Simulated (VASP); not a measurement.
# RbAs2Ir2 in VASP: reference runs

Reference runs on RbAs2Ir2: the cell as given.

Everything below comes from runs of VASP 6.6.1. Logs are shortened: lines on timing, memory, paths and dates and some standing lists are left out, and cuts for length are marked.

**1. The cell of the first run**

The cell holds a slab with vacuum, 10 atoms: a = 4.033 Å, b = 4.033 Å, c = 27.638 Å, α = 90.00°, β = 90.00°, γ = 90.00°.

**2. Single point, PBE (the (0 0 1) slab of RbAs2Ir2, cut from the database cell, not relaxed)**

File INCAR:

```
PREC = Accurate
ENCUT = 520
EDIFF = 1E-7
ISMEAR = -1
SIGMA = 0.05
LREAL = False
LASPH = True
NELM = 100
ALGO = Normal
ISIF = 2
LWAVE = False
LCHARG = False
LDIPOL = True
IDIPOL = 3
DIPOL = 0.5 0.5 0.474
GGA = PE
NBANDS = 48
```

File KPOINTS:

```
regular mesh
0
Gamma
  7 7 1
```

File POSCAR:

```
RbAs2Ir2
1.0
    4.0328014400      0.0000000000      0.0000000000
    0.0000000000      4.0328014400      0.0000000000
    0.0000000000      0.0000000000     27.6382179036
Ir As Rb
4 4 2
Direct
    0.5000000000      0.0000000000      0.2713633718
    0.0000000000      0.5000000000      0.2713633718
    0.0000000000      0.5000000000      0.5250661096
    0.5000000000      0.0000000000      0.5250661096
    0.0000000000      0.0000000000      0.3214955909
    0.0000000000      0.0000000000      0.4749338904
    0.5000000000      0.5000000000      0.5751983287
    0.5000000000      0.5000000000      0.7286366282
    0.5000000000      0.5000000000      0.3982147407
    0.0000000000      0.0000000000      0.6519174785
```

Potentials or basis: VASP PAW PBE potentials, release 64 (Ir, As, Rb_sv).

The run is started by

```
$ cat potpaw_PBE.64/Ir/POTCAR potpaw_PBE.64/As/POTCAR potpaw_PBE.64/Rb_sv/POTCAR > POTCAR
$ mpirun -np 1 vasp_std > vasp.out
```

OUTCAR:

```text
PREC = Accurate
   ENCUT = 520
   EDIFF = 1E-7
   ISMEAR = -1
   LREAL = False
   LASPH = True
   NELM = 100
   ISIF = 2
   GGA = PE

 ion  position               nearest neighbor table
   1  0.500  0.000  0.271-   5 2.45   5 2.45   2 2.85   2 2.85   2 2.85   2 2.85   9 4.04   9 4.04

   2  0.000  0.500  0.271-   5 2.45   5 2.45   1 2.85   1 2.85   1 2.85   1 2.85   9 4.04   9 4.04

   3  0.000  0.500  0.525-   7 2.45   7 2.45   6 2.45   6 2.45   4 2.85   4 2.85   4 2.85   4 2.85
                             9 4.04   9 4.04  10 4.04  10 4.04
   4  0.500  0.000  0.525-   7 2.45   7 2.45   6 2.45   6 2.45   3 2.85   3 2.85   3 2.85   3 2.85
                             9 4.04   9 4.04  10 4.04  10 4.04
   5  0.000  0.000  0.321-   1 2.45   2 2.45   2 2.45   1 2.45   9 3.55   9 3.55   9 3.55   9 3.55

   6  0.000  0.000  0.475-   3 2.45   4 2.45   3 2.45   4 2.45   9 3.55   9 3.55   9 3.55   9 3.55

   7  0.500  0.500  0.575-   3 2.45   4 2.45   4 2.45   3 2.45  10 3.55  10 3.55  10 3.55  10 3.55

   8  0.500  0.500  0.729-  10 3.55  10 3.55  10 3.55  10 3.55
   9  0.500  0.500  0.398-   6 3.55   6 3.55   6 3.55   6 3.55   5 3.55   5 3.55   5 3.55   5 3.55
                             3 4.04   4 4.04   2 4.04   3 4.04   1 4.04   2 4.04   1 4.04   4 4.04
  10  0.000  0.000  0.652-   8 3.55   8 3.55   8 3.55   8 3.55   7 3.55   7 3.55   7 3.55   7 3.55
                             3 4.04   3 4.04   4 4.04   4 4.04

  LATTYP: Found a simple tetragonal cell.
 ALAT       =     4.0328014400
 C/A-ratio  =     6.8533545018

  Lattice vectors:

 A1 = (   4.0328014400,   0.0000000000,   0.0000000000)
 A2 = (   0.0000000000,   4.0328014400,   0.0000000000)
 A3 = (   0.0000000000,   0.0000000000,  27.6382179036)

Analysis of symmetry for initial positions (statically):
=====================================================================
 Subroutine PRICEL returns:
 Original cell was already a primitive cell.

 Routine SETGRP: Setting up the symmetry group for a
 simple tetragonal supercell.

 Subroutine GETGRP returns: Found  8 space group operations
 (whereof  8 operations were pure point group operations)
 out of a pool of 16 trial point group operations.

The static configuration has the point symmetry C_4v.

Analysis of symmetry for dynamics (positions and initial velocities):
=====================================================================
 Subroutine PRICEL returns:
 Original cell was already a primitive cell.

 Routine SETGRP: Setting up the symmetry group for a
 simple tetragonal supercell.

 Subroutine GETGRP returns: Found  8 space group operations
 (whereof  8 operations were pure point group operations)
 out of a pool of 16 trial point group operations.
[... 122 lines left out ...]
     AMIX_MAG =   1.60;   BMIX_MAG =  1.00
  volume/ion in A,a.u.               =      44.95       303.33
  Fermi-wavevector in a.u.,A,eV,Ry     =   0.897245  1.695546 10.953340  0.805048
  Thomas-Fermi vector in A             =   2.019804
   LORBIT       =      0    0 simple, 1 ext, 2 COOP (PROOUT), +10 PAW based schemes
   GGA     = PE    functional components
   LHFCALC =     F    Hartree Fock is set to
   AEXX    =    0.0000 exact exchange contribution
   IVDW    =     0    specifies the selected vdW correction
   LEPSILON=     F    determine dielectric tensor
   LRPA    =     F    only Hartree local field effects (RPA)
 non-spin polarized calculation
  energy-cutoff  :      520.00
  volume of cell :      449.49
 maximum number of plane-waves:     12199
 NGX is ok and might be reduce to    30
   NGX = 15   NGY = 15   NGZ =103

 dipolmoment           0.000000      0.000000     -0.018587 electrons x Angstroem

 number of electron      74.0000006 magnetization

 dipolmoment           0.000000      0.000000      0.037864 electrons x Angstroem

 Free energy of the ion-electron system (eV)
  ---------------------------------------------------
  ext. energy  EPLUGINS =         0.00000000
  ---------------------------------------------------
  free energy    TOTEN  =       -54.53363379 eV

  energy without entropy =      -54.46957633  energy(sigma->0) =      -54.50160506

 E-fermi :  -0.4170     XC(G=0):  -5.8333

 val. band max:       -0.4344417300   @ k =   0.2857   0.2857   0.0000
 cond. band min:      -0.2946542376   @ k =   0.1429   0.0000   0.0000
 fundamental gap:      0.1397874925
 Fermi energy:        -0.4169644678

 k-point     1 :       0.0000    0.0000    0.0000
  band No.  band energies     occupation
      1     -28.0402      2.00000
      2     -27.2326      2.00000
      3     -13.7026      2.00000
      4     -12.7181      2.00000
      5     -12.4223      2.00000
      6     -12.0419      2.00000
[... 499 lines left out ...]
     47       3.9129      0.00000
     48       4.3879      0.00000

------------------------ aborting loop because EDIFF is reached ----------------------------------------

 vacuum level on the upper side and lower side of the slab       (xc-potential included)         0.071        -0.321

  FORCE on cell =-STRESS in cart. coord.  units (eV):
  Direction    XX          YY          ZZ          XY          YZ          ZX
  --------------------------------------------------------------------------------------
  -------------------------------------------------------------------------------------
  Total       -4.8717249     -4.8717249      1.3552386      0.0000000      0.0000000      0.0000000
  in kB      -17.3647936    -17.3647936      4.8306174      0.0000000      0.0000000      0.0000000
  external PRESSURE =      -9.9663232 kB  Pullay stress =       0.0000000 kB

 VOLUME and BASIS-vectors are now :
 -----------------------------------------------------------------------------
  energy-cutoff  :      520.00
  volume of cell :      449.49
      direct lattice vectors                 reciprocal lattice vectors
     4.032801440  0.000000000  0.000000000     0.247966585  0.000000000  0.000000000
     0.000000000  4.032801440  0.000000000     0.000000000  0.247966585  0.000000000
     0.000000000  0.000000000 27.638217904     0.000000000  0.000000000  0.036181783

 POSITION                                       TOTAL-FORCE (eV/Angst)
 -----------------------------------------------------------------------------------
      2.01640      0.00000      7.50000         0.000000     -0.000000      0.212851
      0.00000      2.01640      7.50000         0.000000     -0.000000      0.212851
      0.00000      2.01640     14.51189        -0.000000     -0.000000     -0.012017
      2.01640      0.00000     14.51189        -0.000000     -0.000000     -0.012017
      0.00000      0.00000      8.88557         0.000000     -0.000000     -0.317711
      0.00000      0.00000     13.12633         0.000000     -0.000000     -0.437796
      2.01640      2.01640     15.89746         0.000000     -0.000000      0.466038
      2.01640      2.01640     20.13822         0.000000     -0.000000     -0.001749
      2.01640      2.01640     11.00595         0.000000      0.000000     -0.247054
      0.00000      0.00000     18.01784         0.000000     -0.000000      0.136603
 -----------------------------------------------------------------------------------
    total drift:                                0.000000      0.000000      0.000021

  FREE ENERGIE OF THE ION-ELECTRON SYSTEM (eV)
  ---------------------------------------------------
  free  energy   TOTEN  =       -54.5336337949 eV

  energy  without entropy=      -54.4695763333  energy(sigma->0) =      -54.50160506

 vacuum level on the upper side and lower side of the slab         5.286         4.888
```

Wall time 11 min (1 thread of AMD EPYC 7R43 (Zen 3), shared host); peak memory 0.49 GiB.

Results:

| Quantity | Value |
| --- | --- |
| Free energy | -54.5336 eV |
| Largest force | 0.466 eV/Å |
| Band gap on the k mesh | none (metal or under the smearing width) |

Forces in eV/Å, atoms in the order of the input:
```
Ir   0.000  0.000  0.213
Ir   0.000  0.000  0.213
Ir   0.000  0.000 -0.012
Ir   0.000  0.000 -0.012
As   0.000  0.000 -0.318
As   0.000  0.000 -0.438
As   0.000  0.000  0.466
As   0.000  0.000 -0.002
Rb   0.000  0.000 -0.247
Rb   0.000  0.000  0.137
```
